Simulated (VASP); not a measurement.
# ZrNbB4 in VASP: a series of runs

The runs below take ZrNbB4 through single point, relaxation of the atoms, with PBEsol.

Everything below comes from runs of VASP 6.6.1. Logs are shortened: lines on timing, memory, paths and dates and some standing lists are left out, and cuts for length are marked.

### Step 1. The cell of the first run

The typed cell holds 6 atoms: a = 3.138 Å, b = 3.138 Å, c = 6.886 Å, α = 90.00°, β = 90.00°, γ = 120.00°.

### Step 2. Single point, PBEsol

INCAR

```
SYSTEM = ZrNbB4
PREC = Accurate
ENCUT = 500
EDIFF = 1E-6
ISMEAR = 0
SIGMA = 0.05
LREAL = .False.
LASPH = .True.
NELM = 120
ALGO = Normal
ISIF = 2
LWAVE = .False.
LCHARG = .True.
GGA = PS
LELF = .True.
LVHAR = .True.
NBANDS = 28
GGA_COMPAT = .False.
```

KPOINTS

```
regular mesh
0
Gamma
  7 7 3
  0 0 0
```

POSCAR

```
ZrNbB4
1.0
    3.1384438658      0.0000000000      0.0000000000
   -1.5692219329      2.7179721162      0.0000000000
    0.0000000000      0.0000000000      6.8857280000
Zr Nb B
1 1 4
Direct
    0.0081196393      0.0058871889      0.5012315059
    0.0080285454      0.0057986485      0.0012148360
    0.3416157985      0.6725085226      0.7596089308
    0.3412795094      0.6724745278      0.2428824933
    0.6749837023      0.3392949032      0.7596254634
    0.6745781942      0.3390532938      0.2428413956
```

Potentials or basis: VASP PAW PBE potentials, release 64 (Zr_sv, Nb_sv, B).

Command:

```
> cat potpaw_PBE.64/Zr_sv/POTCAR potpaw_PBE.64/Nb_sv/POTCAR potpaw_PBE.64/B/POTCAR > POTCAR
> mpirun -np 1 vasp_std > vasp.out
```

OUTCAR:

```text
SYSTEM = ZrNbB4
   PREC = Accurate
   ENCUT = 500
   EDIFF = 1E-6
   ISMEAR = 0
   LREAL = .False.
   LASPH = .True.
   NELM = 120
   ISIF = 2
   GGA = PS

 ion  position               nearest neighbor table
   1  0.008  0.006  0.501-   6 2.54   4 2.54   3 2.54   4 2.54   5 2.54   3 2.54   5 2.54   6 2.54
                             4 2.54   6 2.54   3 2.54   5 2.54   2 3.44   2 3.44
   2  0.008  0.006  0.001-   3 2.46   5 2.46   5 2.46   6 2.46   3 2.46   4 2.46   6 2.46   6 2.46
                             4 2.46   3 2.46   4 2.46   5 2.46   1 3.44   1 3.44
   3  0.342  0.673  0.760-   5 1.81   5 1.81   5 1.81   2 2.46   2 2.46   2 2.46   1 2.54   1 2.54
                             1 2.54
   4  0.341  0.672  0.243-   6 1.81   6 1.81   6 1.81   2 2.46   2 2.46   2 2.46   1 2.54   1 2.54
                             1 2.54
   5  0.675  0.339  0.760-   3 1.81   3 1.81   3 1.81   2 2.46   2 2.46   2 2.46   1 2.54   1 2.54
                             1 2.54
   6  0.675  0.339  0.243-   4 1.81   4 1.81   4 1.81   2 2.46   2 2.46   2 2.46   1 2.54   1 2.54
                             1 2.54

  LATTYP: Found a hexagonal cell.
 ALAT       =     3.1384438658
 C/A-ratio  =     2.1939943152

  Lattice vectors:

 A1 = (   3.1384438658,   0.0000000000,   0.0000000000)
 A2 = (  -1.5692219329,   2.7179721162,   0.0000000000)
 A3 = (   0.0000000000,   0.0000000000,   6.8857280000)

Analysis of symmetry for initial positions (statically):
=====================================================================
 Subroutine PRICEL returns:
 Original cell was already a primitive cell.

 Routine SETGRP: Setting up the symmetry group for a
 hexagonal supercell.

 Subroutine GETGRP returns: Found  1 space group operations
 (whereof  1 operations were pure point group operations)
 out of a pool of 24 trial point group operations.

The static configuration has the point symmetry C_1 .

Analysis of symmetry for dynamics (positions and initial velocities):
=====================================================================
 Subroutine PRICEL returns:
 Original cell was already a primitive cell.

 Routine SETGRP: Setting up the symmetry group for a
 hexagonal supercell.

 Subroutine GETGRP returns: Found  1 space group operations
 (whereof  1 operations were pure point group operations)
 out of a pool of 24 trial point group operations.

The dynamic configuration has the point symmetry C_1 .

 Subroutine INISYM returns: Found  1 space group operations
 (whereof  1 operations are pure point group operations),
 and found     1 'primitive' translations

----------------------------------------------------------------------------------------

                                     Primitive cell

  volume of cell :      58.7367

  direct lattice vectors                    reciprocal lattice vectors
     3.138443866  0.000000000  0.000000000     0.318629245  0.183960680  0.000000000
    -1.569221933  2.717972116  0.000000000     0.000000000  0.367921361  0.000000000
     0.000000000  0.000000000  6.885728000     0.000000000  0.000000000  0.145227927

  length of vectors
     3.138443866  3.138443866  6.885728000     0.367921361  0.367921361  0.145227927

  position of ions in fractional coordinates (direct lattice)
     0.008119639  0.005887189  0.501231506
     0.008028545  0.005798648  0.001214836
     0.341615799  0.672508523  0.759608931
     0.341279509  0.672474528  0.242882493
     0.674983702  0.339294903  0.759625463
     0.674578194  0.339053294  0.242841396

  ion indices of the primitive-cell ions
   primitive index   ion index
                 1           1
                 2           2
                 3           3
                 4           4
                 5           5
                 6           6

----------------------------------------------------------------------------------------

 KPOINTS: regular mesh

Automatic generation of k-mesh.
 Grid dimensions read from file:
 generate k-points for:    7    7    3

 Generating k-lattice:

  Cartesian coordinates                     Fractional coordinates (reciprocal lattice)
     0.045518464  0.026280097  0.000000000     0.142857143  0.000000000  0.000000000
     0.000000000  0.052560194  0.000000000     0.000000000  0.142857143  0.000000000
     0.000000000  0.000000000  0.048409309     0.000000000  0.000000000  0.333333333

  Length of vectors
     0.052560194  0.052560194  0.048409309

  Shift w.r.t. Gamma in fractional coordinates (k-lattice)
     0.000000000  0.000000000  0.000000000

 Subroutine IBZKPT returns following result:
 ===========================================

 Found     74 irreducible k-points:

 Following reciprocal coordinates:
            Coordinates               Weight
  0.000000  0.000000  0.000000      1.000000
  0.142857  0.000000  0.000000      2.000000
  0.000000  0.142857  0.000000      2.000000
 -0.142857  0.142857  0.000000      2.000000
  0.285714  0.000000  0.000000      2.000000
  0.000000  0.285714  0.000000      2.000000
[... 16 lines left out ...]
  0.285714  0.285714  0.000000      2.000000
 -0.285714 -0.428571  0.000000      2.000000
 [... further k-points ...]
   k-points           NKPTS =     74   k-points in BZ     NKDIM =     74   number of bands    NBANDS=     28
   number of dos      NEDOS =    301   number of ions     NIONS =      6
   total plane-waves  NPLWV =  28800
   dimension x,y,z NGX =    24 NGY =   24 NGZ =   50
   dimension x,y,z NGXF=    48 NGYF=   48 NGZF=  100
   ions per type =               1   1   4
   NGX,Y,Z   is equivalent  to a cutoff of  12.71, 12.71, 12.07 a.u.
   NGXF,Y,Z  is equivalent  to a cutoff of  25.43, 25.43, 24.14 a.u.
 SYSTEM =  ZrNbB4
   PREC   = accura    normal or accurate (medium, high low for compatibility)
   ISTART =      0    job   : 0-new  1-cont  2-samecut
   ICHARG =      2    charge: 1-file 2-atom 10-const
   ISPIN  =      1    spin polarized calculation?
   LNONCOLLINEAR =      F non collinear calculations
   LSORBIT =      F    spin-orbit coupling
   LASPH  =      T    aspherical Exc in radial PAW
   ENCUT  =  500.0 eV  36.75 Ry    6.06 a.u.   5.72  5.72 12.55*2*pi/ulx,y,z
   NELM   =    120;   NELMIN=  2; NELMDL= -5     # of ELM steps
   EDIFF  = 0.1E-05   stopping-criterion for ELM
   LREAL  =      F    real-space projection
[... 7 lines left out ...]
   TEBEG  =    0.0;   TEEND  =   0.0 temperature during run
   PSTRESS=    0.0 pullay stress
   NELECT =      37.0000    total number of electrons
   NUPDOWN=      -1.0000    fix difference up-down
   EMIN   =  10.00;   EMAX   =-10.00  energy-range for DOS
   EFERMI =   0.00;   METHOD = LEGACY
   ISMEAR =     0;   SIGMA  =   0.05  broadening in eV -4-tet -1-fermi 0-gaus
   EFERMI_NEDOS =   21; number of points for ismear=-14 and -15
   IALGO  =     38    algorithm
   IMIX   =      4    mixing-type and parameters
     AMIX     =   0.40;   BMIX     =  1.00
     AMIX_MAG =   1.60;   BMIX_MAG =  1.00
  volume/ion in A,a.u.               =       9.79        66.06
  Fermi-wavevector in a.u.,A,eV,Ry     =   1.403370  2.651986 26.795976  1.969449
  Thomas-Fermi vector in A             =   2.526039
   LORBIT       =      0    0 simple, 1 ext, 2 COOP (PROOUT), +10 PAW based schemes
   GGA     = PS    functional components
   LHFCALC =     F    Hartree Fock is set to
   AEXX    =    0.0000 exact exchange contribution
   IVDW    =     0    specifies the selected vdW correction
   LEPSILON=     F    determine dielectric tensor
   LRPA    =     F    only Hartree local field effects (RPA)
 non-spin polarized calculation
 Gauss-broadening in eV      SIGMA  =   0.05
  energy-cutoff  :      500.00
  volume of cell :       58.74
 maximum number of plane-waves:      1500
   NGX = 11   NGY = 11   NGZ = 25

 number of electron      37.0000000 magnetization

 Free energy of the ion-electron system (eV)
  ---------------------------------------------------
  ext. energy  EPLUGINS =         0.00000000
  ---------------------------------------------------
  free energy    TOTEN  =       -53.81165034 eV

  energy without entropy =      -53.80906179  energy(sigma->0) =      -53.81035606

 E-fermi :  11.4964     XC(G=0): -12.8144

 val. band max:       11.4405104827   @ k =  -0.1429  -0.0000   0.3333
 cond. band min:      11.5191235838   @ k =   0.1429   0.1429   0.3333
 fundamental gap:      0.0786131011
 Fermi energy:        11.4964485338

 k-point     1 :       0.0000    0.0000    0.0000
  band No.  band energies     occupation
      1     -44.1618      2.00000
      2     -37.3657      2.00000
      3     -20.4862      2.00000
      4     -19.9588      2.00000
      5     -19.9587      2.00000
      6     -15.8257      2.00000
[... 20 lines left out ...]
     27      15.7547      0.00000
     28      16.0437      0.00000

 k-point     2 :       0.1429    0.0000    0.0000
  band No.  band energies     occupation
      1     -44.1475      2.00000
      2     -37.3413      2.00000
      3     -20.4609      2.00000
      4     -20.0862      2.00000
      5     -19.9874      2.00000
      6     -15.7829      2.00000
[... 20 lines left out ...]
     27      16.9787      0.00000
     28      17.2439      0.00000

 k-point     3 :       0.0000    0.1429    0.0000
  band No.  band energies     occupation
      1     -44.1475      2.00000
      2     -37.3413      2.00000
      3     -20.4609      2.00000
      4     -20.0863      2.00000
      5     -19.9874      2.00000
      6     -15.7829      2.00000
[... 20 lines left out ...]
     27      16.9787      0.00000
     28      17.2439      0.00000

 k-point     4 :      -0.1429    0.1429    0.0000
  band No.  band energies     occupation
      1     -44.1475      2.00000
      2     -37.3413      2.00000
      3     -20.4609      2.00000
      4     -20.0862      2.00000
      5     -19.9874      2.00000
      6     -15.7829      2.00000
[... 20 lines left out ...]
     27      16.9787      0.00000
     28      17.2441      0.00000

 k-point     5 :       0.2857    0.0000    0.0000
  band No.  band energies     occupation
      1     -44.1153      2.00000
      2     -37.2857      2.00000
      3     -20.4034      2.00000
      4     -20.3639      2.00000
      5     -20.0510      2.00000
      6     -15.6852      2.00000
[... 20 lines left out ...]
     27      17.4151      0.00000
     28      18.1747      0.00000

 k-point     6 :       0.0000    0.2857    0.0000
  band No.  band energies     occupation
      1     -44.1153      2.00000
      2     -37.2857      2.00000
      3     -20.4034      2.00000
      4     -20.3639      2.00000
      5     -20.0510      2.00000
      6     -15.6852      2.00000
[... 463 lines left out ...]
      5     -20.1887      2.00000
      6     -15.9329      2.00000
[... 20 lines left out ...]
     27      17.6663      0.00000
     28      18.1863      0.00000

 k-point    22 :       0.4286    0.4286    0.0000
  band No.  band energies     occupation
      1     -44.0820      2.00000
      2     -37.2280      2.00000
      3     -20.5690      2.00000
      4     -20.3439      2.00000
      5     -20.1887      2.00000
      6     -15.9328      2.00000
[... 20 lines left out ...]
     27      17.6666      0.00000
     28      18.1871      0.00000

 k-point    23 :       0.2857    0.2857    0.0000
  band No.  band energies     occupation
      1     -44.0788      2.00000
      2     -37.2224      2.00000
      3     -20.4820      2.00000
      4     -20.3383      2.00000
      5     -20.3135      2.00000
      6     -15.7983      2.00000
[... 20 lines left out ...]
     27      18.0543      0.00000
     28      18.6570      0.00000

 k-point    24 :      -0.2857   -0.4286    0.0000
  band No.  band energies     occupation
      1     -44.0788      2.00000
      2     -37.2224      2.00000
      3     -20.4820      2.00000
      4     -20.3383      2.00000
      5     -20.3135      2.00000
      6     -15.7982      2.00000
[... 20 lines left out ...]
     27      18.0549      0.00000
     28      18.6631      0.00000

 [... further k-points ...]
[... 5 lines left out ...]
  --------------------------------------------------------------------------------------
  -------------------------------------------------------------------------------------
  Total       -1.7500845     -1.7504401     -3.1463257     -0.0000741     -0.0001393     -0.0003304
  in kB      -47.7375768    -47.7472784    -85.8232641     -0.0020219     -0.0037999     -0.0090127
  external PRESSURE =     -60.4360398 kB  Pullay stress =       0.0000000 kB

 VOLUME and BASIS-vectors are now :
 -----------------------------------------------------------------------------
  energy-cutoff  :      500.00
  volume of cell :       58.74
      direct lattice vectors                 reciprocal lattice vectors
     3.138443866  0.000000000  0.000000000     0.318629245  0.183960680  0.000000000
    -1.569221933  2.717972116  0.000000000     0.000000000  0.367921361  0.000000000
     0.000000000  0.000000000  6.885728000     0.000000000  0.000000000  0.145227927

 POSITION                                       TOTAL-FORCE (eV/Angst)
 -----------------------------------------------------------------------------------
      0.01624      0.01600      3.45134         0.000790     -0.001992      0.000623
      0.01610      0.01576      0.00837         0.002656      0.001264      0.002375
      0.01683      1.82786      5.23046        -0.004914      0.002583      0.008120
      0.01582      1.82777      1.67242         0.002637     -0.001269     -0.010604
      1.58597      0.92219      5.23057        -0.003137     -0.004721      0.006468
      1.58508      0.92154      1.67214         0.001967      0.004136     -0.006982
 -----------------------------------------------------------------------------------
    total drift:                                0.000030      0.000040     -0.000019

  FREE ENERGIE OF THE ION-ELECTRON SYSTEM (eV)
  ---------------------------------------------------
  free  energy   TOTEN  =       -53.8116503367 eV

  energy  without entropy=      -53.8090617904  energy(sigma->0) =      -53.81035606
```

Wall time 1.7 min (1 thread of Intel Xeon Platinum 8259CL at 2.50GHz (Skylake/Cascade Lake), shared host); peak memory 0.25 GiB.

What came out:

* Free energy: -53.8117 eV
* Pressure: -6.0 GPa
* Largest force: 0.011 eV/Å
* Band gap on the k mesh: zero (an odd number of electrons rules out a gap without spin polarisation)

Forces in eV/Å, atoms in the order of the input:
```
Zr   0.001 -0.002  0.001
Nb   0.003  0.001  0.002
B   -0.005  0.003  0.008
B    0.003 -0.001 -0.011
B   -0.003 -0.005  0.006
B    0.002  0.004 -0.007
```

Stress tensor (GPa, compression positive):
```
-4.77  0.00  0.00
 0.00 -4.77  0.00
 0.00  0.00 -8.58
```

Levels at points of the mesh, in eV from the Fermi level:
```tsv
k point	band 15	band 16	band 17	band 18	band 19	band 20	band 21	band 22
(0.00, 0.00, 0.00)	-2.92	-1.59	-1.58	-1.07	-1.07	-0.29	-0.29	0.98
```

Caveat: the cell stands under tension; the PAW data sets were made with another functional, which shifts forces and pressure a little.

### Step 3. Relaxation of the atoms, PBEsol

INCAR

```
SYSTEM = ZrNbB4
PREC = Accurate
ENCUT = 450
EDIFF = 1E-7
ISMEAR = 0
SIGMA = 0.05
LREAL = .FALSE.
LASPH = .TRUE.
NELM = 120
ALGO = Normal
ISIF = 2
LWAVE = .FALSE.
LCHARG = .FALSE.
GGA = PS
IBRION = 2
NSW = 80
EDIFFG = -0.03
GGA_COMPAT = .FALSE.
NELMIN = 4
```

KPOINTS

```
regular mesh
0
G
  7 7 3
  0 0 0
```

POSCAR

```
ZrNbB4
1.0
    3.1384440000      0.0000000000      0.0000000000
   -1.5692220000      2.7179720000      0.0000000000
    0.0000000000      0.0000000000      6.8857280000
Zr Nb B
1 1 4
Direct
    0.0000000000      0.0000000000      0.5000000000
    0.0000000000      0.0000000000      0.0000000000
    0.3333333333      0.6666666667      0.7573860000
    0.3333333333      0.6666666667      0.2426140000
    0.6666666667      0.3333333333      0.7573860000
    0.6666666667      0.3333333333      0.2426140000
```

Potentials or basis: VASP PAW PBE potentials, release 64 (Zr_sv, Nb_sv, B).

Command:

```
> cat potpaw_PBE.64/Zr_sv/POTCAR potpaw_PBE.64/Nb_sv/POTCAR potpaw_PBE.64/B/POTCAR > POTCAR
> mpirun -np 1 vasp_std > vasp.out
```

It took 40 s on 1 thread of Intel Xeon Platinum 8259CL at 2.50GHz (Skylake/Cascade Lake), shared host; peak memory 0.18 GiB.

Results (log left out):

- Free energy: -53.8112 eV
- Energy gained by relaxing: 0.2 meV/atom
- Ionic steps: 3
- Pressure after relaxing: -6.0 GPa
- Band gap on the k mesh: zero (an odd number of electrons rules out a gap without spin polarisation)

Stress tensor (GPa, compression positive):
```
-4.79  0.00  0.00
 0.00 -4.79  0.00
 0.00  0.00 -8.57
```

The path:
```
step  energy change (eV)  largest force (eV/Å)  pressure (GPa)
   1              0.0000                0.0803           -6.08
   2             -0.0009                0.0386           -6.07
   3             -0.0012                0.0002           -6.05
```

Final structure:
```cif
data_structure
_symmetry_space_group_name_H-M 'P 1'
_symmetry_Int_Tables_number 1
_cell_length_a 3.1384
_cell_length_b 3.1384
_cell_length_c 6.8857
_cell_angle_alpha 90.000
_cell_angle_beta 90.000
_cell_angle_gamma 120.000
_cell_volume 58.74
loop_
_atom_site_label
_atom_site_type_symbol
_atom_site_fract_x
_atom_site_fract_y
_atom_site_fract_z
_atom_site_occupancy
Zr1 Zr 0.00000 0.00000 0.50000 1
Nb1 Nb 0.00000 0.00000 0.00000 1
B1 B 0.33333 0.66667 0.75847 1
B2 B 0.33333 0.66667 0.24153 1
B3 B 0.66667 0.33333 0.75847 1
B4 B 0.66667 0.33333 0.24153 1
```

Levels at points of the mesh, in eV from the Fermi level:
```
           k point  band 16  band 17  band 18  band 19  band 20  band 21
(0.00, 0.00, 0.00)    -1.59    -1.59    -1.07    -1.07    -0.29    -0.29
```

Caveat: the PAW data sets were made with another functional, which shifts forces and pressure a little.

The gap in the log of VASP goes by the Fermi energy; the results here count the filled bands.